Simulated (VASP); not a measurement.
# Band gap of ZnWO4: cutoff, mesh and cell

Aim: test what besides the functional moves the gap of ZnWO4. The starting structure is a measured crystal structure from the Crystallography Open Database. Cell and atoms stay as given unless a step says otherwise.

Program: VASP 6.6.1. Level of theory: Kohn-Sham DFT with plane waves and PAW; LDA. Results are calculated unless marked as measured.

## Step 1: The starting structure

Symmetry: P2/c, No. 13, monoclinic system. The conventional cell has a = 4.699 Å, b = 5.729 Å, c = 4.937 Å, α = 90.00°, β = 90.61°, γ = 90.00°. Nearest to W lie 6 O at 1.80 to 2.14 Å. Nearest to Zn lie 6 O at 2.03 to 2.23 Å. O has 1 W at 1.80 Å and 2 Zn at 2.09 to 2.23 Å nearest. O has 2 W at 1.92 to 2.14 Å and 1 Zn at 2.03 Å nearest. Farther neighbours and most contacts between anions are not listed.

As a file:

```cif
data_structure
_symmetry_space_group_name_H-M 'P 1'
_symmetry_Int_Tables_number 1
_cell_length_a 4.6986
_cell_length_b 5.7293
_cell_length_c 4.9367
_cell_angle_alpha 90.000
_cell_angle_beta 90.615
_cell_angle_gamma 90.000
_cell_volume 132.89
loop_
_atom_site_label
_atom_site_type_symbol
_atom_site_fract_x
_atom_site_fract_y
_atom_site_fract_z
_atom_site_occupancy
W1 W 0.00000 0.81742 0.75000 1
W2 W 0.00000 0.18258 0.25000 1
Zn3 Zn 0.50000 0.31600 0.75000 1
Zn4 Zn 0.50000 0.68400 0.25000 1
O5 O 0.25650 0.62230 0.89960 1
O6 O 0.74350 0.62230 0.60040 1
O7 O 0.74350 0.37770 0.10040 1
O8 O 0.25650 0.37770 0.39960 1
O9 O 0.21690 0.89490 0.43630 1
O10 O 0.78310 0.89490 0.06370 1
O11 O 0.78310 0.10510 0.56370 1
O12 O 0.21690 0.10510 0.93630 1
```

## Step 2: Reference bands

INCAR reads:

```
SYSTEM = ZnWO4
PREC = Accurate
ENCUT = 460
EDIFF = 1E-06
NELM = 100
ISMEAR = 0
SIGMA = 0.03
LREAL = .FALSE.
ALGO = Normal
GGA = CA
NBANDS = 70
LORBIT = 11
LWAVE = .FALSE.
LCHARG = .FALSE.
KPAR = 8
LASPH = .TRUE.
```

POSCAR reads:

```
ZnWO4
1.0
    4.6986000000      0.0000000000      0.0000000000
    0.0000000000      5.7293000000      0.0000000000
   -0.0529884090      0.0000000000      4.9364156144
W Zn O
2 2 8
Direct
    0.0000000000      0.8174200000      0.7500000000
    0.0000000000      0.1825800000      0.2500000000
    0.5000000000      0.3160000000      0.7500000000
    0.5000000000      0.6840000000      0.2500000000
    0.2565000000      0.6223000000      0.8996000000
    0.7435000000      0.6223000000      0.6004000000
    0.7435000000      0.3777000000      0.1004000000
    0.2565000000      0.3777000000      0.3996000000
    0.2169000000      0.8949000000      0.4363000000
    0.7831000000      0.8949000000      0.0637000000
    0.7831000000      0.1051000000      0.5637000000
    0.2169000000      0.1051000000      0.9363000000
```

KPOINTS reads:

```
Automatic mesh
0
Gamma
6 4 4
0 0 0
```

KPOINTS_OPT reads:

```
Line mode
8
Line-mode
Reciprocal
  0.00000000   0.00000000   0.00000000 GAMMA
  0.00000000   0.00000000   0.50000000 Y

  0.00000000   0.00000000   0.50000000 Y
 -0.49494908   0.00000000   0.50558178 H

 -0.49494908   0.00000000   0.50558178 H
 -0.50000000   0.00000000   0.50000000 C

 -0.50000000   0.00000000   0.50000000 C
 -0.50000000   0.50000000   0.50000000 E

 -0.50000000   0.50000000   0.50000000 E
 -0.50505092   0.50000000   0.49441822 M1

 -0.50505092   0.50000000   0.49441822 M1
 -0.50000000   0.50000000   0.00000000 A

 -0.50000000   0.50000000   0.00000000 A
 -0.50000000   0.00000000   0.00000000 X

 -0.50000000   0.00000000   0.00000000 X
 -0.50505092   0.00000000   0.49441822 H1

 -0.49494908   0.50000000   0.50558178 M
  0.00000000   0.50000000   0.50000000 D

  0.00000000   0.50000000   0.50000000 D
  0.00000000   0.50000000   0.00000000 Z

  0.00000000   0.00000000   0.50000000 Y
  0.00000000   0.50000000   0.50000000 D
```

PAW data sets: W, Zn and O (LDA family, release 64).

On the command line:

```sh
$ mpirun -np 8 vasp_std
```

The log of the run:

```text
[banner, memory and clock lines left out]
running    8 mpi-ranks, on    1 nodes
 distrk:  each k-point on    1 cores,    8 groups
 distr:  one band on    1 cores,    1 groups

 POSCAR found type information on POSCAR W ZnO
 POSCAR found :  3 types and      12 ions
|                                                                             |
|           W    W    AA    RRRRR   N    N  II  N    N   GGGG   !!!           |
|           W    W   A  A   R    R  NN   N  II  NN   N  G    G  !!!           |
|           W    W  A    A  R    R  N N  N  II  N N  N  G       !!!           |
|           W WW W  AAAAAA  RRRRR   N  N N  II  N  N N  G  GGG   !            |
|           WW  WW  A    A  R   R   N   NN  II  N   NN  G    G                |
|           W    W  A    A  R    R  N    N  II  N    N   GGGG   !!!           |
|                                                                             |
|     For optimal performance we recommend to set                             |
|       NCORE = 2 up to number-of-cores-per-socket                            |
|     NCORE specifies how many cores store one orbital (NPAR=cpu/NCORE).      |
|     This setting can greatly improve the performance of VASP for DFT.       |
|     The default, NCORE=1 might be grossly inefficient on modern             |
|     multi-core architectures or massively parallel machines. Do your        |
|     Unfortunately you need to use the default for GW and RPA                |
|     calculations (for HF NCORE is supported but not extensively tested      |
|     yet).                                                                   |
|                                                                             |

 LDA part: xc-table for (Slater(with rela. corr.)+CA(PZ))
 , standard interpolation
 POSCAR, INCAR and KPOINTS ok, starting setup
 FFT: planning ... GRIDC
 FFT: planning ... GRID_SOFT
 FFT: planning ... GRID
 WAVECAR not read
 entering main loop
       N       E                     dE             d eps       ncg     rms          rms(c)
DAV:   1     0.829703051498E+03    0.82970E+03   -0.34864E+04  5888   0.129E+03
DAV:   2     0.113191967063E+02   -0.81838E+03   -0.73134E+03  6152   0.375E+02
DAV:   3    -0.116424014856E+03   -0.12774E+03   -0.12312E+03  6562   0.146E+02
DAV:   4    -0.121390541975E+03   -0.49665E+01   -0.49354E+01  6788   0.319E+01
DAV:   5    -0.121426330369E+03   -0.35788E-01   -0.35773E-01  6752   0.296E+00    0.747E+01
DAV:   6    -0.102834560818E+03    0.18592E+02   -0.37208E+01  8386   0.567E+01    0.163E+01
DAV:   7    -0.101909951583E+03    0.92461E+00   -0.95094E+00  6914   0.187E+01    0.258E+01
DAV:   8    -0.101297794247E+03    0.61216E+00   -0.10643E+00  7044   0.908E+00    0.635E+00
DAV:   9    -0.101259456127E+03    0.38338E-01   -0.22966E-01  8258   0.666E+00    0.725E-01
DAV:  10    -0.101259181973E+03    0.27415E-03   -0.39325E-02  6484   0.102E+00    0.518E-01
DAV:  11    -0.101258548158E+03    0.63382E-03   -0.31228E-03  6942   0.291E-01    0.172E-01
DAV:  12    -0.101258331458E+03    0.21670E-03   -0.76217E-04  8492   0.296E-01    0.349E-02
DAV:  13    -0.101258327651E+03    0.38067E-05   -0.96386E-05  7666   0.526E-02    0.522E-02
DAV:  14    -0.101258327283E+03    0.36824E-06   -0.22872E-05  7200   0.335E-02    0.308E-02
DAV:  15    -0.101258326105E+03    0.11775E-05   -0.26458E-06  5572   0.231E-02    0.507E-03
DAV:  16    -0.101258326106E+03   -0.87311E-09   -0.66657E-07  3594   0.410E-03
   1 F= -.10125833E+03 E0= -.10125833E+03  d E =-.197787E-23
 Start KPOINTS_OPT (optional k-point list driver)
k-point batch [1-42\88]
       N       E                     dE             ncg
DAV:   1     0.230587973680E+05   -0.59664E+05     5888
DAV:   2    -0.924980540431E+04   -0.32309E+05     6104
DAV:   3    -0.143026123061E+05   -0.50528E+04     6598
DAV:   4    -0.145054495352E+05   -0.20284E+03     6808
DAV:   5    -0.145071349701E+05   -0.16854E+01     6808
DAV:   6    -0.145071556658E+05   -0.20696E-01     6688
DAV:   7    -0.145071560309E+05   -0.36509E-03     6890
DAV:   8    -0.145071560382E+05   -0.72699E-05     5320
DAV:   9    -0.145071560386E+05   -0.40502E-06     4736
[...]
k-point batch [85-88\88]
       N       E                     dE             ncg
DAV:   1     0.733642692454E+05   -0.54747E+04      560
DAV:   2     0.702635945624E+05   -0.31007E+04      592
DAV:   3     0.697957929785E+05   -0.46780E+03      632
DAV:   4     0.697781343474E+05   -0.17659E+02      648
DAV:   5     0.697779933906E+05   -0.14096E+00      632
DAV:   6     0.697779917119E+05   -0.16787E-02      672
DAV:   7     0.697779916825E+05   -0.29394E-04      648
DAV:   8     0.697779916820E+05   -0.58708E-06      524
```

It took 74 s on 8 MPI ranks of AMD EPYC 9R14 (Zen 4), shared host; peak memory 4.1 GiB.

The logs omit lines about the potential files and the build; timing stands in the text.

Parts of OUTCAR (step 2):

```text
ion  position               nearest neighbor table
   1  0.000  0.817  0.750-   5 1.80   6 1.80   9 1.92  10 1.92  11 2.14  12 2.14   2 3.24   2 3.24

  LATTYP: Found a simple monoclinic cell.
 ALAT       =     4.6986000000
 B/A-ratio  =     1.2193632146
 C/A-ratio  =     1.0506746690
 COS(beta)  =    -0.0107335688

 Subroutine GETGRP returns: Found  4 space group operations
 (whereof  2 operations were pure point group operations)

The static configuration has the point symmetry S_2 .
 The point group associated with its full space group is C_2h.

 Found     42 irreducible k-points:

   k-points           NKPTS =     42   k-points in BZ     NKDIM =     42   number of bands    NBANDS=     70

   dimension x,y,z NGX =    36 NGY =   40 NGZ =   36
   dimension x,y,z NGXF=    72 NGYF=   80 NGZF=   72

   ENCUT  =  460.0 eV  33.81 Ry    5.81 a.u.   8.22 10.02  8.63*2*pi/ulx,y,z

   NELECT =      84.0000    total number of electrons

 k-points in reciprocal lattice and weights: Automatic mesh
   0.00000000  0.00000000  0.00000000       0.010
   0.16666667  0.00000000 -0.00000000       0.021
   0.33333333  0.00000000  0.00000000       0.021
   0.50000000  0.00000000  0.00000000       0.010
   0.00000000  0.25000000  0.00000000       0.021
   0.16666667  0.25000000 -0.00000000       0.042
   0.33333333  0.25000000  0.00000000       0.042
   0.50000000  0.25000000  0.00000000       0.021
   0.00000000  0.50000000  0.00000000       0.010
[...]
0.33333333  0.50000000  0.50000000       0.021
   0.50000000  0.50000000  0.50000000       0.010

 average (electrostatic) potential at core
       1 -44.6986       2 -44.6986       3 -35.8605       4 -35.8605       5 -73.3627
       6 -73.3627       7 -73.3627       8 -73.3627       9 -73.0888      10 -73.0888
      11 -73.0888      12 -73.0888

 E-fermi :   1.8554

 k-point     1 :       0.0000    0.0000    0.0000
  band No.  band energies     occupation
    ...
     38       0.8400      2.00000
     39       0.9454      2.00000
     40       1.2839      2.00000
     41       1.3650      2.00000
     42       1.4039      2.00000
     43       4.8884      0.00000
     44       5.3310      0.00000
     45       5.3648      0.00000
     46       5.3731      0.00000
     47       6.0934      0.00000
    ...

 k-point     2 :       0.1667    0.0000   -0.0000
  band No.  band energies     occupation
    ...
     38       0.7984      2.00000
     39       1.0310      2.00000
     40       1.1152      2.00000
     41       1.3379      2.00000
     42       1.4073      2.00000
     43       4.9469      0.00000
     44       5.2883      0.00000
     45       5.3084      0.00000
     46       5.3626      0.00000
     47       6.2620      0.00000
    ...

 k-point     3 :       0.3333    0.0000    0.0000
  band No.  band energies     occupation
    ...
     38       0.7820      2.00000
     39       1.0681      2.00000
     40       1.1073      2.00000
     41       1.4694      2.00000
     42       1.5181      2.00000
     43       5.0759      0.00000
     44       5.1674      0.00000
     45       5.2020      0.00000
     46       5.4710      0.00000
     47       5.9951      0.00000
    ...

  Total       -6.8708634     -6.5893497     -6.8999641      0.0000000      0.0000000      0.0174589
  in kB      -82.8400099    -79.4458810    -83.1908683      0.0000000      0.0000000      0.2104974
  external PRESSURE =     -81.8255864 kB  Pullay stress =       0.0000000 kB

  energy-cutoff  :      460.00
  volume of cell :      132.89
      direct lattice vectors                 reciprocal lattice vectors
     4.698600000  0.000000000  0.000000000     0.212829353  0.000000000  0.002284550
     0.000000000  5.729300000  0.000000000     0.000000000  0.174541392  0.000000000
    -0.052988409  0.000000000  4.936415614     0.000000000  0.000000000  0.202576136

 POSITION                                       TOTAL-FORCE (eV/Angst)
 -----------------------------------------------------------------------------------
     -0.03974      4.68324      3.70231         0.000000      0.116879      0.000000
     -0.01325      1.04606      1.23410         0.000000     -0.116879      0.000000
      2.30956      1.81046      3.70231         0.000000      0.129836      0.000000
      2.33605      3.91884      1.23410         0.000000     -0.129836      0.000000
      1.15752      3.56534      4.44080         0.088349      0.076224      0.111618
      3.46159      3.56534      2.96382        -0.088349      0.076224     -0.111618
      3.48809      2.16396      0.49562        -0.088349     -0.076224     -0.111618
      1.18402      2.16396      1.97259         0.088349     -0.076224      0.111618
      0.99601      5.12715      2.15376        -0.131439      0.004096     -0.060140
      3.67610      5.12715      0.31445         0.131439      0.004096      0.060140
      3.64960      0.60215      2.78266         0.131439     -0.004096      0.060140
      0.96951      0.60215      4.62197        -0.131439     -0.004096     -0.060140
 -----------------------------------------------------------------------------------
    total drift:                                0.000000     -0.000000      0.000000

  FREE ENERGIE OF THE ION-ELECTRON SYSTEM (eV)
  ---------------------------------------------------
  free  energy   TOTEN  =      -101.2583261062 eV

  energy  without entropy=     -101.2583261062  energy(sigma->0) =     -101.25832611

 total charge
# of ion       s       p       d       tot
------------------------------------------
    1        0.731   1.060   4.229   6.020
    2        0.731   1.060   4.229   6.020
    3        0.384   0.392   9.893  10.669
    4        0.384   0.392   9.893  10.669
    5        1.571   3.440   0.000   5.011
    6        1.571   3.440   0.000   5.011
    7        1.571   3.440   0.000   5.011
    8        1.571   3.440   0.000   5.011
    9        1.559   3.477   0.000   5.037
   10        1.559   3.477   0.000   5.037
   11        1.559   3.477   0.000   5.037
   12        1.559   3.477   0.000   5.037
--------------------------------------------------
tot         14.750  30.573  28.244  73.568

[... 3 further parts left out ...]
```

Spin-orbit coupling is off here; with elements this heavy it can split and shift levels by tenths of an eV. At this level the cell is under a tension of 8.2 GPa, so at these settings it is away from equilibrium. The data set W keeps the semicore shell frozen, which is cheaper and a little less accurate.

The reference gap is 2.753 eV.

## Step 3: Bands with cell and atoms relaxed by LDA

Against step 2 the input has another starting structure. The cell comes from a relaxation at this level, not shown (127.15 Å³).

INCAR is that of step 2.

POSCAR reads:

```
ZnWO4
1.0
    4.6121717072      0.0000000000      0.0095090029
    0.0000000000      5.6478709773      0.0000000000
   -0.0419820427      0.0000000000      4.8810583785
W Zn O
2 2 8
Direct
    0.0000000000      0.8187578351      0.7500000000
    0.0000000000      0.1812421649      0.2500000000
    0.5000000000      0.3246909745      0.7500000000
    0.5000000000      0.6753090255      0.2500000000
    0.2594013498      0.6213968980      0.9033079260
    0.7405986502      0.6213968980      0.5966920740
    0.7405986502      0.3786031020      0.0966920740
    0.2594013498      0.3786031020      0.4033079260
    0.2189347699      0.8941811938      0.4319680885
    0.7810652301      0.8941811938      0.0680319115
    0.7810652301      0.1058188062      0.5680319115
    0.2189347699      0.1058188062      0.9319680885
```

KPOINTS is that of step 2.

KPOINTS_OPT reads:

```
Line mode
8
Line-mode
Reciprocal
  0.00000000   0.00000000   0.00000000 GAMMA
  0.00000000   0.00000000   0.50000000 Y

  0.00000000   0.00000000   0.50000000 Y
 -0.49693195   0.00000000   0.50343902 H

 -0.49693195   0.00000000   0.50343902 H
 -0.50000000   0.00000000   0.50000000 C

 -0.50000000   0.00000000   0.50000000 C
 -0.50000000   0.50000000   0.50000000 E

 -0.50000000   0.50000000   0.50000000 E
 -0.50306805   0.50000000   0.49656098 M1

 -0.50306805   0.50000000   0.49656098 M1
 -0.50000000   0.50000000   0.00000000 A

 -0.50000000   0.50000000   0.00000000 A
 -0.50000000   0.00000000   0.00000000 X

 -0.50000000   0.00000000   0.00000000 X
 -0.50306805   0.00000000   0.49656098 H1

 -0.49693195   0.50000000   0.50343902 M
  0.00000000   0.50000000   0.50000000 D

  0.00000000   0.50000000   0.50000000 D
  0.00000000   0.50000000   0.00000000 Z

  0.00000000   0.00000000   0.50000000 Y
  0.00000000   0.50000000   0.50000000 D
```

On the command line:

```sh
$ mpirun -np 8 vasp_std
```

The log of the run:

```text
[banner, memory and clock lines left out]
running    8 mpi-ranks, on    1 nodes
[...]
[... a notice as in an earlier step ...]

 LDA part: xc-table for (Slater(with rela. corr.)+CA(PZ))
 , standard interpolation
 POSCAR, INCAR and KPOINTS ok, starting setup
[...]
entering main loop
       N       E                     dE             d eps       ncg     rms          rms(c)
DAV:   1     0.837893083256E+03    0.83789E+03   -0.35033E+04  5908   0.131E+03
DAV:   2     0.116239665692E+02   -0.82627E+03   -0.73905E+03  6120   0.380E+02
DAV:   3    -0.116504482257E+03   -0.12813E+03   -0.12342E+03  6544   0.147E+02
DAV:   4    -0.121447330779E+03   -0.49428E+01   -0.49127E+01  6754   0.319E+01
[...]
DAV:  13    -0.101401485865E+03    0.39334E-05   -0.10542E-04  7014   0.507E-02    0.553E-02
DAV:  14    -0.101401485679E+03    0.18550E-06   -0.20562E-05  7250   0.357E-02    0.335E-02
DAV:  15    -0.101401484859E+03    0.81962E-06   -0.27480E-06  5342   0.232E-02
   1 F= -.10140148E+03 E0= -.10140148E+03  d E =-.836099E-19
 Start KPOINTS_OPT (optional k-point list driver)
k-point batch [1-42\88]
       N       E                     dE             ncg
DAV:   1     0.250158274081E+05   -0.59327E+05     5914
DAV:   2    -0.794653107225E+04   -0.32962E+05     6120
DAV:   3    -0.131049223184E+05   -0.51584E+04     6608
DAV:   4    -0.133133033295E+05   -0.20838E+03     6814
DAV:   5    -0.133150147276E+05   -0.17114E+01     6810
DAV:   6    -0.133150354835E+05   -0.20756E-01     6670
DAV:   7    -0.133150358465E+05   -0.36294E-03     6946
DAV:   8    -0.133150358536E+05   -0.71878E-05     5300
DAV:   9    -0.133150358540E+05   -0.38834E-06     4762
[...]
k-point batch [85-88\88]
       N       E                     dE             ncg
DAV:   1     0.738200537409E+05   -0.54121E+04      568
DAV:   2     0.707254618497E+05   -0.30946E+04      592
DAV:   3     0.702586039049E+05   -0.46686E+03      646
DAV:   4     0.702405197696E+05   -0.18084E+02      648
DAV:   5     0.702403705596E+05   -0.14921E+00      642
DAV:   6     0.702403687616E+05   -0.17980E-02      658
DAV:   7     0.702403687304E+05   -0.31155E-04      642
DAV:   8     0.702403687298E+05   -0.61154E-06      524
```

Wall time 66 s (8 MPI ranks); peak memory 4 GiB; 8.6 min of CPU time.

Parts of OUTCAR (step 3):

```text
  Total       -0.6876962     -0.7268011     -0.6916704      0.0000000      0.0000000     -0.0073065
  in kB       -8.6655327     -9.1582865     -8.7156107      0.0000000      0.0000000     -0.0920678
  external PRESSURE =      -8.8464766 kB  Pullay stress =       0.0000000 kB

 POSITION                                       TOTAL-FORCE (eV/Angst)
 -----------------------------------------------------------------------------------
     -0.03149      4.62424      3.66079         0.000000     -0.001461      0.000000
     -0.01050      1.02363      1.22026         0.000000      0.001461      0.000000
      2.27460      1.83381      3.66555         0.000000     -0.000684      0.000000
      2.29559      3.81406      1.22502         0.000000      0.000684      0.000000
      1.15848      3.50957      4.41157        -0.002375      0.003173     -0.002309
      3.39072      3.50957      2.91953         0.002375      0.003173      0.002309
      3.41171      2.13830      0.47900         0.002375     -0.003173      0.002309
      1.17947      2.13830      1.97104        -0.002375     -0.003173     -0.002309
      0.99163      5.05022      2.11054        -0.001971     -0.001661      0.000071
      3.59955      5.05022      0.33949         0.001971     -0.001661     -0.000071
      3.57856      0.59765      2.78002         0.001971      0.001661     -0.000071
      0.97064      0.59765      4.55107        -0.001971      0.001661      0.000071
 -----------------------------------------------------------------------------------
    total drift:                                0.000000     -0.000000      0.000000

  FREE ENERGIE OF THE ION-ELECTRON SYSTEM (eV)
  ---------------------------------------------------
  free  energy   TOTEN  =      -101.4014848594 eV

  energy  without entropy=     -101.4014848594  energy(sigma->0) =     -101.40148486

[... 1 part as in an earlier step ...]

[... 2 further parts left out ...]
[key lines of the parts left out:]
E-fermi :   2.3353
```

With cell and atoms relaxed by LDA the gap is 2.709 eV, -0.043 eV from the reference.

(Part 1 of 2 ends here.)

[Lines on the potential files, build, host, timing and source positions are cut from VASP's logs without a mark.]

[Logs are printed without paths, hosts, clocks, repeated set-up lines and the standing remarks that a program may print on its own settings, such as how far it seeks lower states.]

[Hosts, paths, dates, database ids (printed as entryN), source tags and the programs' standing remarks are cut or masked in the printed files.]
